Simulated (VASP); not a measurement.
# Mg2SnS4 (Mg2SnS4 (Pnma)) (Pnma) in VASP: single point with r2SCAN

Aim: the single point of Mg2SnS4 (Mg2SnS4 (Pnma)) with r2SCAN.

Everything below comes from runs of VASP 6.6.1. Logs are shortened: lines on timing, memory, paths and dates and some standing lists are left out, and cuts for length are marked.

## 1. The cell of the first run

The structure is orthorhombic, space group Pnma (No. 62). The conventional cell has a = 13.011 Å, b = 7.540 Å, c = 6.242 Å, α = 90.00°, β = 90.00°, γ = 90.00°. Mg (site symmetry -1) has 6 S at 2.55 to 2.66 Å within 3.4 Å. Within 3.4 Å of Mg (site symmetry m) lie 6 S at 2.56 to 2.74 Å. Within 3.1 Å of Sn (site symmetry m) lie 4 S at 2.37 to 2.41 Å. Within 3.1 Å of S (site symmetry m) lie 1 Sn at 2.37 Å and 3 Mg at 2.55 to 2.61 Å. Within 3.2 Å of S (site symmetry m) lie 1 Sn at 2.41 Å and 3 Mg at 2.56 to 2.63 Å. Within 3.2 Å of S (site symmetry 1) lie 1 Sn at 2.40 Å and 3 Mg at 2.62 to 2.74 Å.

## 2. Single point, r2SCAN

File POSCAR:

```
Mg2SnS4
1.0
   13.0107738662      0.0000000000      0.0000000000
    0.0000000000      7.5404880626      0.0000000000
    0.0000000000      0.0000000000      6.2420164599
Mg Sn S
8 4 16
Direct
    0.0000000000      0.5000000000      0.0000000000
    0.5000000000      0.0000000000      0.5000000000
    0.0000000000      0.0000000000      0.0000000000
    0.5000000000      0.5000000000      0.5000000000
    0.2306907145      0.7500000000      0.4987392164
    0.7306907145      0.7500000000      0.0012607836
    0.7693092855      0.2500000000      0.5012607836
    0.2693092855      0.2500000000      0.9987392164
    0.4101350644      0.7500000000      0.9247170807
    0.9101350644      0.7500000000      0.5752829193
    0.5898649356      0.2500000000      0.0752829193
    0.0898649356      0.2500000000      0.4247170807
    0.4077396574      0.7500000000      0.3037565959
    0.9077396574      0.7500000000      0.1962434041
    0.5922603426      0.2500000000      0.6962434041
    0.0922603426      0.2500000000      0.8037565959
    0.5752937968      0.7500000000      0.7488426521
    0.0752937968      0.7500000000      0.7511573479
    0.4247062032      0.2500000000      0.2511573479
    0.9247062032      0.2500000000      0.2488426521
    0.3318352171      0.5040917943      0.7427914526
    0.8318352171      0.9959082057      0.7572085474
    0.6681647829      0.0040917943      0.2572085474
    0.1681647829      0.4959082057      0.2427914526
    0.6681647829      0.4959082057      0.2572085474
    0.1681647829      0.0040917943      0.2427914526
    0.3318352171      0.9959082057      0.7427914526
    0.8318352171      0.5040917943      0.7572085474
```

File INCAR.step1:

```
SYSTEM = Mg2SnS4
PREC     = Accurate       ! precision mode
ENCUT    = 520            ! plane-wave cutoff, eV
ISMEAR   = -1             ! smearing method
SIGMA    = 0.01           ! smearing width, eV
LREAL    = Auto         
LASPH    = .True.         ! aspherical terms in the spheres
NELM     = 100            ! most SCF steps
NBANDS   = 104            ! bands
GGA      = PE             ! functional
ALGO     = Normal         ! electronic algorithm
EDIFF    = 1E-4           ! SCF threshold, eV
LWAVE    = .True.         ! write WAVECAR
LCHARG   = .False.        ! write CHGCAR
KPAR     = 4
```

File INCAR.step2:

```
SYSTEM = Mg2SnS4
PREC     = Accurate       ! precision mode
ENCUT    = 520            ! plane-wave cutoff, eV
EDIFF    = 1E-6           ! SCF threshold, eV
ISMEAR   = -1             ! smearing method
SIGMA    = 0.01           ! smearing width, eV
LREAL    = Auto         
LASPH    = .True.         ! aspherical terms in the spheres
NELM     = 100            ! most SCF steps
ALGO     = Normal         ! electronic algorithm
ISIF     = 2              ! what is computed and relaxed
LWAVE    = .False.        ! write WAVECAR
LCHARG   = .False.        ! write CHGCAR
METAGGA  = R2SCAN         ! meta-GGA
LMIXTAU  = .True.       
NBANDS   = 104            ! bands
ISTART   = 1            
KPAR     = 4
```

File KPOINTS:

```
regular mesh
0
Gamma
  2 4 5
  0 0 0
```

Potentials or basis: VASP PAW PBE potentials, release 64 (Mg, Sn_d, S).

Launch:

```console
> cat potpaw_PBE.64/Mg/POTCAR potpaw_PBE.64/Sn_d/POTCAR potpaw_PBE.64/S/POTCAR > POTCAR
> cp INCAR.step1 INCAR
> mpirun -np 4 vasp_std > vasp.out
> cp INCAR.step2 INCAR
> mpirun -np 4 vasp_std > vasp.out
```

OUTCAR:

```text
SYSTEM = Mg2SnS4
   PREC = Accurate
   ENCUT = 520
   EDIFF = 1E-6
   ISMEAR = -1
   LREAL = Auto
   LASPH = .True.
   NELM = 100
   ISIF = 2
   METAGGA = R2SCAN
   ISTART = 1

 ion  position               nearest neighbor table
   1  0.000  0.500  0.000-  14 2.55  16 2.55  18 2.63  20 2.63  24 2.66  28 2.66  10 3.46  12 3.46

   2  0.500  0.000  0.500-  13 2.55  15 2.55  17 2.63  19 2.63  23 2.66  27 2.66   9 3.46  11 3.46

   3  0.000  0.000  0.000-  14 2.55  16 2.55  18 2.63  20 2.63  22 2.66  26 2.66  10 3.46  12 3.46

   4  0.500  0.500  0.500-  13 2.55  15 2.55  17 2.63  19 2.63  21 2.66  25 2.66   9 3.46  11 3.46

   5  0.231  0.750  0.499-  18 2.56  13 2.61  24 2.62  26 2.62  21 2.74  27 2.74   9 3.54
   6  0.731  0.750  0.001-  17 2.56  14 2.61  23 2.62  25 2.62  22 2.74  28 2.74  10 3.54
   7  0.769  0.250  0.501-  20 2.56  15 2.61  22 2.62  28 2.62  25 2.74  23 2.74  11 3.54
   8  0.269  0.250  0.999-  19 2.56  16 2.61  21 2.62  27 2.62  26 2.74  24 2.74  12 3.54
   9  0.410  0.750  0.925-  13 2.37  21 2.40  27 2.40  17 2.41   2 3.46   4 3.46   5 3.54
  10  0.910  0.750  0.575-  14 2.37  22 2.40  28 2.40  18 2.41   1 3.46   3 3.46   6 3.54
  11  0.590  0.250  0.075-  15 2.37  23 2.40  25 2.40  19 2.41   2 3.46   4 3.46   7 3.54
  12  0.090  0.250  0.425-  16 2.37  24 2.40  26 2.40  20 2.41   1 3.46   3 3.46   8 3.54
  13  0.408  0.750  0.304-   9 2.37   4 2.55   2 2.55   5 2.61
  14  0.908  0.750  0.196-  10 2.37   3 2.55   1 2.55   6 2.61
  15  0.592  0.250  0.696-  11 2.37   4 2.55   2 2.55   7 2.61
  16  0.092  0.250  0.804-  12 2.37   3 2.55   1 2.55   8 2.61
  17  0.575  0.750  0.749-   9 2.41   6 2.56   2 2.63   4 2.63
  18  0.075  0.750  0.751-  10 2.41   5 2.56   1 2.63   3 2.63
[... 8 lines left out ...]
  27  0.332  0.996  0.743-   9 2.40   8 2.62   2 2.66   5 2.74
  28  0.832  0.504  0.757-  10 2.40   7 2.62   1 2.66   6 2.74

  LATTYP: Found a simple orthorhombic cell.
 ALAT       =     6.2420164599
 B/A-ratio  =     1.2080211757
 C/A-ratio  =     2.0843863437

  Lattice vectors:

 A1 = (   0.0000000000,   0.0000000000,  -6.2420164599)
 A2 = (   0.0000000000,   7.5404880626,   0.0000000000)
 A3 = (  13.0107738662,   0.0000000000,   0.0000000000)

Analysis of symmetry for initial positions (statically):
=====================================================================
 Subroutine PRICEL returns:
 Original cell was already a primitive cell.

 Routine SETGRP: Setting up the symmetry group for a
 simple orthorhombic supercell.

 Subroutine GETGRP returns: Found  8 space group operations
 (whereof  2 operations were pure point group operations)
 out of a pool of  8 trial point group operations.

The static configuration has the point symmetry S_2 .
 The point group associated with its full space group is D_2h.

Analysis of symmetry for dynamics (positions and initial velocities):
=====================================================================
 Subroutine PRICEL returns:
 Original cell was already a primitive cell.

 Routine SETGRP: Setting up the symmetry group for a
 simple orthorhombic supercell.

 Subroutine GETGRP returns: Found  8 space group operations
 (whereof  2 operations were pure point group operations)
 out of a pool of  8 trial point group operations.

The dynamic configuration has the point symmetry S_2 .
 The point group associated with its full space group is D_2h.

 Subroutine INISYM returns: Found  8 space group operations
 (whereof  2 operations are pure point group operations),
 and found     1 'primitive' translations

----------------------------------------------------------------------------------------

                                     Primitive cell

  volume of cell :     612.3892

  direct lattice vectors                    reciprocal lattice vectors
    13.010773866  0.000000000  0.000000000     0.076859379  0.000000000  0.000000000
     0.000000000  7.540488063  0.000000000     0.000000000  0.132617410  0.000000000
     0.000000000  0.000000000  6.242016460     0.000000000  0.000000000  0.160204640

  length of vectors
    13.010773866  7.540488063  6.242016460     0.076859379  0.132617410  0.160204640

  position of ions in fractional coordinates (direct lattice)
     0.000000000  0.500000000  0.000000000
     0.500000000  0.000000000  0.500000000
     0.000000000  0.000000000  0.000000000
     0.500000000  0.500000000  0.500000000
     0.230690714  0.750000000  0.498739216
     0.730690714  0.750000000  0.001260784
[... 20 lines left out ...]
     0.331835217  0.995908206  0.742791453
     0.831835217  0.504091794  0.757208547

  ion indices of the primitive-cell ions
   primitive index   ion index
                 1           1
                 2           2
                 3           3
                 4           4
                 5           5
                 6           6
[... 20 lines left out ...]
                27          27
                28          28

----------------------------------------------------------------------------------------

 KPOINTS: regular mesh

Automatic generation of k-mesh.
 Grid dimensions read from file:
 generate k-points for:    2    4    5

 Generating k-lattice:

  Cartesian coordinates                     Fractional coordinates (reciprocal lattice)
     0.038429690  0.000000000  0.000000000     0.500000000  0.000000000  0.000000000
     0.000000000  0.033154353  0.000000000     0.000000000  0.250000000  0.000000000
     0.000000000  0.000000000  0.032040928     0.000000000  0.000000000  0.200000000

  Length of vectors
     0.038429690  0.033154353  0.032040928

  Shift w.r.t. Gamma in fractional coordinates (k-lattice)
     0.000000000  0.000000000  0.000000000

 Subroutine IBZKPT returns following result:
 ===========================================

 Found     18 irreducible k-points:

 Following reciprocal coordinates:
            Coordinates               Weight
  0.000000  0.000000  0.000000      1.000000
  0.500000  0.000000  0.000000      1.000000
  0.000000  0.250000  0.000000      2.000000
  0.500000  0.250000  0.000000      2.000000
  0.000000  0.500000  0.000000      1.000000
  0.500000  0.500000  0.000000      1.000000
[... 10 lines left out ...]
  0.000000  0.500000  0.400000      2.000000
  0.500000  0.500000  0.400000      2.000000
   k-points           NKPTS =     18   k-points in BZ     NKDIM =     18   number of bands    NBANDS=    104
   number of dos      NEDOS =    301   number of ions     NIONS =     28
   total plane-waves  NPLWV = 263424
   dimension x,y,z NGX =    98 NGY =   56 NGZ =   48
   dimension x,y,z NGXF=   196 NGYF=  112 NGZF=   96
   ions per type =               8   4  16
   NGX,Y,Z   is equivalent  to a cutoff of  12.52, 12.35, 12.78 a.u.
   NGXF,Y,Z  is equivalent  to a cutoff of  25.04, 24.69, 25.57 a.u.
 SYSTEM =  Mg2SnS4
   PREC   = accura    normal or accurate (medium, high low for compatibility)
   ISTART =      1    job   : 0-new  1-cont  2-samecut
   ICHARG =      0    charge: 1-file 2-atom 10-const
   ISPIN  =      1    spin polarized calculation?
   LNONCOLLINEAR =      F non collinear calculations
   LSORBIT =      F    spin-orbit coupling
   LASPH  =      T    aspherical Exc in radial PAW
   ENCUT  =  520.0 eV  38.22 Ry    6.18 a.u.  24.19 14.02 11.61*2*pi/ulx,y,z
   NELM   =    100;   NELMIN=  2; NELMDL=  0     # of ELM steps
   EDIFF  = 0.1E-05   stopping-criterion for ELM
   LREAL  =      T    real-space projection
   EDIFFG = 0.1E-04   stopping-criterion for IOM
   NSW    =      0    number of steps for IOM
   IBRION =     -1    ionic relax: 0-MD 1-quasi-New 2-CG
   NFREE  =      0    steps in history (QN), initial steepest desc. (CG)
   ISIF   =      2    stress and relaxation
   ISYM   =      2    0-nonsym 1-usesym 2-fastsym
   POTIM  = 0.5000    time-step for ionic-motion
   TEBEG  =    0.0;   TEEND  =   0.0 temperature during run
   PSTRESS=    0.0 pullay stress
   NELECT =     168.0000    total number of electrons
   NUPDOWN=      -1.0000    fix difference up-down
   EMIN   =  10.00;   EMAX   =-10.00  energy-range for DOS
   EFERMI =   0.00;   METHOD = LEGACY
   ISMEAR =    -1;   SIGMA  =   0.01  broadening in eV -4-tet -1-fermi 0-gaus
   EFERMI_NEDOS =   21; number of points for ismear=-14 and -15
   IALGO  =     38    algorithm
   IMIX   =      4    mixing-type and parameters
     AMIX     =   0.40;   BMIX     =  1.00
     AMIX_MAG =   1.60;   BMIX_MAG =  1.00
  volume/ion in A,a.u.               =      21.87       147.59
  Fermi-wavevector in a.u.,A,eV,Ry     =   1.063740  2.010177 15.395570  1.131542
  Thomas-Fermi vector in A             =   2.199235
   LORBIT       =      0    0 simple, 1 ext, 2 COOP (PROOUT), +10 PAW based schemes
   METAGGA = R2SCAN    functional components
   LHFCALC =     F    Hartree Fock is set to
   AEXX    =    0.0000 exact exchange contribution
   IVDW    =     0    specifies the selected vdW correction
   LEPSILON=     F    determine dielectric tensor
   LRPA    =     F    only Hartree local field effects (RPA)
 non-spin polarized calculation
  energy-cutoff  :      520.00
  volume of cell :      612.39
 maximum number of plane-waves:     16536
 NGX is ok and might be reduce to    98
   NGX = 49   NGY = 29   NGZ = 23

 number of electron     168.0000017 magnetization

 Free energy of the ion-electron system (eV)
  ---------------------------------------------------
  ext. energy  EPLUGINS =         0.00000000
  ---------------------------------------------------
  free energy    TOTEN  =      -292.75522962 eV

  energy without entropy =     -292.75522962  energy(sigma->0) =     -292.75522962

 E-fermi :   3.1949     XC(G=0):  -9.6212

 val. band max:        2.9286642381   @ k =   0.0000   0.0000   0.0000
 cond. band min:       5.6267053169   @ k =   0.0000   0.0000   0.4000
 fundamental gap:      2.6980410789
 Fermi energy:         3.1948503828

 k-point     1 :       0.0000    0.0000    0.0000
  band No.  band energies     occupation
      1     -18.6689      2.00000
      2     -18.6687      2.00000
      3     -18.6682      2.00000
      4     -18.6679      2.00000
      5     -18.6646      2.00000
      6     -18.6644      2.00000
[... 1771 lines left out ...]
     95       8.1482      0.00000
     96       8.1482      0.00000
 [bands above 96 left out]

------------------------ aborting loop because EDIFF is reached ----------------------------------------

  FORCE on cell =-STRESS in cart. coord.  units (eV):
  Direction    XX          YY          ZZ          XY          YZ          ZX
  --------------------------------------------------------------------------------------
  -------------------------------------------------------------------------------------
  Total       -0.9411137     -0.9171803     -1.1032811      0.0000000     -0.0000000      0.0000000
  in kB       -2.4622106     -2.3995942     -2.8864848      0.0000000     -0.0000000      0.0000000
  external PRESSURE =      -2.5827632 kB  Pullay stress =       0.0000000 kB

 VOLUME and BASIS-vectors are now :
 -----------------------------------------------------------------------------
  energy-cutoff  :      520.00
  volume of cell :      612.39
      direct lattice vectors                 reciprocal lattice vectors
    13.010773866  0.000000000  0.000000000     0.076859379  0.000000000  0.000000000
     0.000000000  7.540488063  0.000000000     0.000000000  0.132617410  0.000000000
     0.000000000  0.000000000  6.242016460     0.000000000  0.000000000  0.160204640

 POSITION                                       TOTAL-FORCE (eV/Angst)
 -----------------------------------------------------------------------------------
      0.00000      3.77024      0.00000        -0.000000      0.000000      0.000000
      6.50539      0.00000      3.12101        -0.000000      0.000000      0.000000
      0.00000      0.00000      0.00000        -0.000000      0.000000      0.000000
      6.50539      3.77024      3.12101        -0.000000      0.000000      0.000000
      3.00146      5.65537      3.11314         0.002905      0.000000      0.002074
      9.50685      5.65537      0.00787         0.002905     -0.000000     -0.002074
[... 20 lines left out ...]
      4.31743      7.50963      4.63652         0.001472     -0.000566     -0.003857
     10.82282      3.80110      4.72651         0.001472      0.000566      0.003857
 -----------------------------------------------------------------------------------
    total drift:                                0.000000      0.000000      0.000000

  FREE ENERGIE OF THE ION-ELECTRON SYSTEM (eV)
  ---------------------------------------------------
  free  energy   TOTEN  =      -292.7552296174 eV

  energy  without entropy=     -292.7552296174  energy(sigma->0) =     -292.75522962
```

Wall time 15 min (4 MPI ranks of Intel Xeon 6975P-C (Granite Rapids), shared host); peak memory 1.1 GiB.

Results:

```yaml
Free_energy: -292.7552 eV
Pressure: -0.3 GPa
Largest_force: 0.011 eV/Å
Band_gap_on_the_k_mesh: 2.70 eV, indirect (the least direct gap lies 1.7 meV higher)
```

Forces in eV/Å, atoms in the order of the input:
```
Mg   0.000  0.000  0.000
Mg   0.000  0.000  0.000
Mg   0.000  0.000  0.000
Mg   0.000  0.000  0.000
Mg   0.003  0.000  0.002
Mg   0.003  0.000 -0.002
Mg  -0.003  0.000 -0.002
Mg  -0.003  0.000  0.002
Sn   0.009  0.000 -0.003
Sn   0.009  0.000  0.003
Sn  -0.009  0.000  0.003
Sn  -0.009  0.000 -0.003
S    0.003  0.000  0.011
S    0.003  0.000 -0.011
S   -0.003  0.000 -0.011
S   -0.003  0.000  0.011
S   -0.009  0.000 -0.002
S   -0.009  0.000  0.002
S    0.009  0.000  0.002
S    0.009  0.000 -0.002
S    0.001  0.001 -0.004
S    0.001 -0.001  0.004
S   -0.001  0.001  0.004
S   -0.001 -0.001 -0.004
S   -0.001 -0.001  0.004
S   -0.001  0.001 -0.004
S    0.001 -0.001 -0.004
S    0.001  0.001  0.004
```

Caveat: the PAW data sets were made with another functional, which shifts forces and pressure a little; spin-orbit coupling is left out, which moves the levels of the heavy elements. A k mesh can miss the band edges.
